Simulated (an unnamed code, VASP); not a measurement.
**GaP: VASP beside the unnamed code**

Aim: how closely do two programs agree when they are given the same cell, functional and k mesh? The cell is taken from a series of runs on this material, whose earlier steps may have relaxed, scaled, displaced or heated it; both programs get it as it stands.

Program: the unnamed code. Level of theory: plane waves, with VASP 6.6.1 beside it; PBE. Results are calculated unless marked as measured.

## 1. Set-up

The structure is tetragonal, space group I-4m2 (No. 119). Conventional cell: a = 3.855 Å, b = 3.855 Å, c = 5.553 Å, α = 90.00°, β = 90.00°, γ = 90.00°. Nearest to P lie 4 Ga at 2.38 Å. Nearest to Ga lie 4 P at 2.38 Å. Farther neighbours are not listed.

## 2. The unnamed code: zone-centre phonons, PBE

The unnamed code runs on its PAW soft_1 files.

Second derivatives magnify differences that forces hide, and they need a tight electronic threshold.

File input.yaml:

```yaml
crystal:
  lattice:
    - [0.0, 2.7257273324, 2.7763214413]
    - [2.7257273324, 0.0, 2.7763214413]
    - [2.7257273324, 2.7257273324, 0.0]
  atoms:
    - { symbol: P, position: [0.75, 0.75, 0.75] }
    - { symbol: Ga, position: [0.0, 0.0, 0.0] }
kpoints:
  mp_grid: { grid: [12, 12, 12] }
hamiltonian:
  xc: pbe
  pseudopotentials: { kind: paw, paw: { folder: soft_1 } }
scf:
  occupations: { method: fixed }
output:
  eigenvalues: true
phonons:
  method: dfpt
  dielectric: true
  rigid_motions: translations
```

Started as:

```console
$ dft run input.yaml --threads 4 --pin off --max-ram 10240MiB --backend cpu --events-out ev --progress --plain --runs-dir out
```

Numbers of over 12 decimals in the logs are rounded to 6 here.

Log:

```text
Engine: dft, aarch64-unknown-linux-gnu
Pseudopotentials: kind: paw
Pseudopotential: P, paw, valence charge 5, recommended cutoff 420 eV (normal), soft_1/P.paw
Pseudopotential: Ga, paw, valence charge 13, recommended cutoff 420 eV (normal), soft_1/Ga.paw
Functional definition: PBE
  parameter kappa = 0.804
  parameter beta = 0.066725
  exchange = pbe_x(kappa = kappa, mu = beta*pi^2/3)
  correlation = pbe_c(beta = beta)
Crystal: 2 atoms, lattice volume = 41.254 Å³
Basis set: ecut = 420 eV, 837 PW (Γ), exchange–correlation on 54×54×54 points (8 copies of the dense FFT grid, shifted against one another)
Bands: 13, of which v1, the nominal top of the filled ones, is band 9 counted from 1 (8 counted from 0)
Symmetry: 8 space group operations
k-points: 868 of 1728 (irreducible under 1 space group operation, time reversal used)
Non-local potential: P, projectors of the file, l = 0: 2, l = 1: 2, l = 2: 1
Non-local potential: Ga, projectors of the file, l = 0: 2, l = 1: 2, l = 2: 3, l = 3: 1
PAW form: soft (Blöchl's): semilocal exchange-correlation on the pseudo side does not see the compensation charge
PAW one-centre angular grid: P, 110 points (default); XC on 64 Gauss nodes
PAW one-centre angular grid: Ga, 590 points (default); XC on 64 Gauss nodes
Initial density: superposition of atomic densities (chi_scale 0.1, normalization cell, long waves kept (reshape's long-wave potential 0.00 eV rms))
Initial wavefunctions: pseudopotential atomic-orbital guess
Functional: x = pbe(κ = 0.804, μ = 0.219515), c = pbe(β = 0.066725)
SCF iter   1: F=—  HF=-4539.703748 eV  |F-HF|=—  |Δ(HF+E_count)|=         —  Δρ=4.57e-2  dr2=6.88e-1  ethr=3.10e-3  ⟨swp⟩=5.0  Hψ=60824  notcnv=0  defer=1664
preconditioner: auto → none  [insulator: Δε(μ)=1.778 eV  Ē_g=15.259 eV  n_scr=14 (ndim 8)  ℏωp=24.5 eV  f_vac=0.000  ε∞_Penn≈3.6]
SCF iter   2: F=—  HF=-4539.568414 eV  |F-HF|=—  |Δ(HF+E_count)|=   1.35e-1  Δρ=2.14e-2  dr2=1.02e-1  ethr=3.10e-3  ⟨swp⟩=2.1  Hψ=20845  notcnv=0  defer=1619
SCF iter   3: F=—  HF=-4539.565032 eV  |F-HF|=—  |Δ(HF+E_count)|=   3.38e-3  Δρ=5.63e-3  dr2=1.27e-2  ethr=5.65e-4  ⟨swp⟩=3.0  Hψ=20878  notcnv=0  defer=1690
SCF iter   4: F=—  HF=-4539.561733 eV  |F-HF|=—  |Δ(HF+E_count)|=   3.30e-3  Δρ=2.14e-3  dr2=7.69e-4  ethr=7.05e-5  ⟨swp⟩=2.3  Hψ=21181  notcnv=0  defer=1730
SCF iter   5: F=—  HF=-4539.561340 eV  |F-HF|=—  |Δ(HF+E_count)|=   3.92e-4  Δρ=4.43e-4  dr2=3.31e-5  ethr=4.27e-6  ⟨swp⟩=2.0  Hψ=20834  notcnv=0  defer=1735
SCF iter   6: F=—  HF=-4539.561360 eV  |F-HF|=—  |Δ(HF+E_count)|=   1.91e-5  Δρ=3.93e-5  dr2=2.84e-7  ethr=1.84e-7  ⟨swp⟩=2.5  Hψ=17388  notcnv=0  defer=1163
SCF iter   7: F=—  HF=-4539.561359 eV  |F-HF|=—  |Δ(HF+E_count)|=   2.06e-7  Δρ=5.29e-6  dr2=9.20e-9  ethr=1.58e-9  ⟨swp⟩=2.0  Hψ=19089  notcnv=0  defer=513
SCF iter   8: F=-4539.561359 eV  HF=-4539.561359 eV  |F-HF|=3.00e-11  |Δ(HF+E_count)|=   2.11e-8  Δρ=2.42e-7  dr2=1.62e-11  ethr=1.00e-12  ⟨swp⟩=8.2  Hψ=90575  notcnv=0
SCF 1 converged in 8 iterations: F = -4539.561359 eV  dr2 = 1.62e-11
  greatest PAW one-centre occupation: 0.994 electrons in one spin orbital (limit 2), on the Ga atom at site 1 (counted from 0), in its partial waves of l = 2
NSCF: frozen V_eff on 3 k-points
DFPT response loops at Γ: preconditioner auto → none (the input reference at scf.mixing.eps_inf says where Resta's filter doesn't serve); β = 0.50; Broyden in place of MSR1
── the response to a field inside a basis, on 12×12×12 k-points: an SCF that follows is theirs, and a resumed run solves both again ──
Bands: 10, of which v1, the nominal top of the filled ones, is band 9 counted from 1 (8 counted from 0)
k-points: 468 of 1728 (irreducible under 2 space group operations, time reversal used)
Initial density: handed on by an earlier stage of this run
Initial wavefunctions: pseudopotential atomic-orbital guess (no wavefunctions were taken with the density)
Eigensolver: Dense (468 Hₖ)
SCF iter   1: F=—  HF=-4539.560890 eV  |F-HF|=—  |Δ(HF+E_count)|=         —  Δρ=2.05e-4  dr2=6.70e-6  ethr=1.00e-1
preconditioner: auto → none  [insulator: Δε(μ)=1.618 eV  Ē_g=13.098 eV  n_scr=14 (ndim 8)  ℏωp=24.5 eV  f_vac=0.010  ε∞_Penn≈4.5]
SCF iter   2: F=—  HF=-4539.560889 eV  |F-HF|=—  |Δ(HF+E_count)|=   8.99e-7  Δρ=1.59e-4  dr2=4.24e-6  ethr=3.72e-8
SCF iter   3: F=—  HF=-4539.560890 eV  |F-HF|=—  |Δ(HF+E_count)|=   1.19e-6  Δρ=3.89e-5  dr2=6.41e-7  ethr=2.35e-8
SCF iter   4: F=-4539.560889 eV  HF=-4539.560889 eV  |F-HF|=6.74e-9  |Δ(HF+E_count)|=   8.00e-7  Δρ=5.96e-6  dr2=1.10e-8  ethr=3.56e-9
SCF 1 converged in 4 iterations: F = -4539.560889 eV  dr2 = 1.10e-8
DFPT response loops at Γ: mixed as the last ones told, above
WARN: field response: ε∞ stands inside a basis, on 12×12×12 points; the force constants stand on the 12×12×12 k-mesh, whose period is 12.51 times the interband length at k = (0.0000, 0.0000, 0.0000), direct gap 1.636 eV, under 14: take them and everything formed from them as unconverged, and compare with a denser kpoints.mp_grid
SCF converged after 8 iterations
Free energy (F): -4539.561359 eV
Harris-Foulkes:  -4539.561359 eV  (|F-HF|=3.00e-11)
Internal energy: -4539.561359 eV  (E = F + TS)
E sigma→0 (E₀):  -4539.561359 eV
Fermi energy:    6.869849 eV
--- Per-component energies (eV) ---
  E_band       = -61.903531
  E_kinetic    = 180.242079
  E_local      = -1688.295259  (includes V_loc(G=0)·N_el)
  E_nonlocal   = -60.188126
  E_hartree    = 1019.416676
  E_xc         = -136.085363
  E_vxc        = -116.821754  (∫ρ·V_xc dr)
  E_paw        = -2550.211975  (= ΣΔE_a)
  E_vpaw       = -415.673625  (= ΣTr[D̂ρ^β])
  E_aug_tail   = -0.000216  (compensation charges beyond the density's cutoff)
  E_ewald      = -1304.439176
  E_smearing   = -0.000000  (= −TS)
  E_closure    = 0.000000  (closes the sum)
  Σ components = -4539.561359   (vs F -4539.561359, Δ=0.00e0)
--- Band table (eV; the first three rows and the last of 868) ---
  k-point 0: bands = [... 5 lower, -5.5149, 6.7647, 6.8698, 6.8698, 8.5062, 10.7153, 10.7153, 10.7555]
  k-point 1: bands = [... 5 lower, -5.4265, 5.9273, 6.6916, 6.7668, 9.0243, 10.8676, 10.8817, 10.9485]
  k-point 2: bands = [... 5 lower, -5.1674, 4.4634, 6.4282, 6.5225, 9.1647, 11.2592, 11.2617, 11.8019]
  k-point 867: bands = [... 5 lower, -3.5095, 0.3123, 5.6697, 5.8199, 8.4460, 11.4968, 11.6247, 15.0822]
--- Phonons (Γ-DFPT): 4 representative perturbations + reference, on 868 of 1728 k-points (Σ response iterations 12) ---
  k mesh reduced under 1 symmetry operation, with k and −k counted as one. Each operation leaves every solved perturbation unchanged. A smaller set is not considered because the run solves the response to a homogeneous field
  ASR residual: 1.095e-4 → 0.000e0 eV/Å²; symmetrization residual: 2.296e-6 eV/Å²
  ASR residual per site (eV/Å²): 1.09e-4 1.07e-4
  Γ frequencies (cm⁻¹): 0.00 0.00 0.00 349.23 349.23 349.86
  ε∞ (high-frequency dielectric tensor):
       10.468675     0.000000    -0.000000
        0.000000    10.468675     0.000000
       -0.000000     0.000000    10.641912
  ε⁰ (static dielectric tensor: ions relaxed, cell fixed):
       12.578261     0.000000    -0.000000
        0.000000    12.578261     0.000000
       -0.000000     0.000000    12.908383
  ε⁰ − ε∞ (ionic part):
        2.109586    -0.000000    -0.000000
       -0.000000     2.109586    -0.000000
       -0.000000    -0.000000     2.266472
  softest optical mode at Γ: 349.23 cm⁻¹; the repairs (sum rule, projections) moved no ω² at Γ by more than (1.04 cm⁻¹)²
  Born effective charges Z* (e; rows j = field, columns β = displacement):
    site 0:
        -2.15083    0.00000   -0.00000
         0.00000   -2.15083   -0.00000
         0.00000   -0.00000   -2.23344
    site 1:
         2.15083   -0.00000    0.00000
        -0.00000    2.15083    0.00000
        -0.00000    0.00000    2.23344
  Z* charge neutrality: 3.945e-4 e pre-enforcement
  solved inside a basis spanned on kpoints, on 12×12×12 k-points, its susceptibility summed on 16×16×16: ε∞ is read to err by 3.1e-2, Z* by 1.4e-2 e (field_mesh: kpoints solves on kpoints); Z* is corrected for what the basis lacks
  optical modes at Γ without the LO–TO term, one row a degenerate level:
      ω (cm⁻¹)  modes    IR ((D/Å)²/amu)
        349.23      2             9.9529
        349.86      1             5.3661
  optical modes at Γ + LO–TO along q̂ = [1.0000, 0.0000, 0.0000]:
      ω (cm⁻¹)  modes    IR ((D/Å)²/amu)
        349.23      1             4.9765
        349.86      1             5.3661
        382.80      1             4.9765
  optical modes at Γ + LO–TO along q̂ = [0.0000, 1.0000, 0.0000]:
      ω (cm⁻¹)  modes    IR ((D/Å)²/amu)
        349.23      1             4.9765
        349.86      1             5.3661
        382.80      1             4.9765
  optical modes at Γ + LO–TO along q̂ = [0.0000, 0.0000, 1.0000]:
      ω (cm⁻¹)  modes    IR ((D/Å)²/amu)
        349.23      2             9.9529
        385.32      1             5.3661
```

The job ended after 2 min (4 threads of Arm Neoverse V1, shared host; peak memory 1.8 GiB).

(Continued in part 2 of 2.)

[Lines on the potential files, build, host, timing and source positions are cut from VASP's logs without a mark.]

[Logs are printed without paths, hosts, clocks, repeated set-up lines and the standing remarks that a program may print on its own settings, such as how far it seeks lower states.]

[Hosts, paths, dates, database ids (printed as entryN), source tags and the programs' standing remarks are cut or masked in the printed files.]

[VASP runs that did not converge can be left out without a line of their own.]
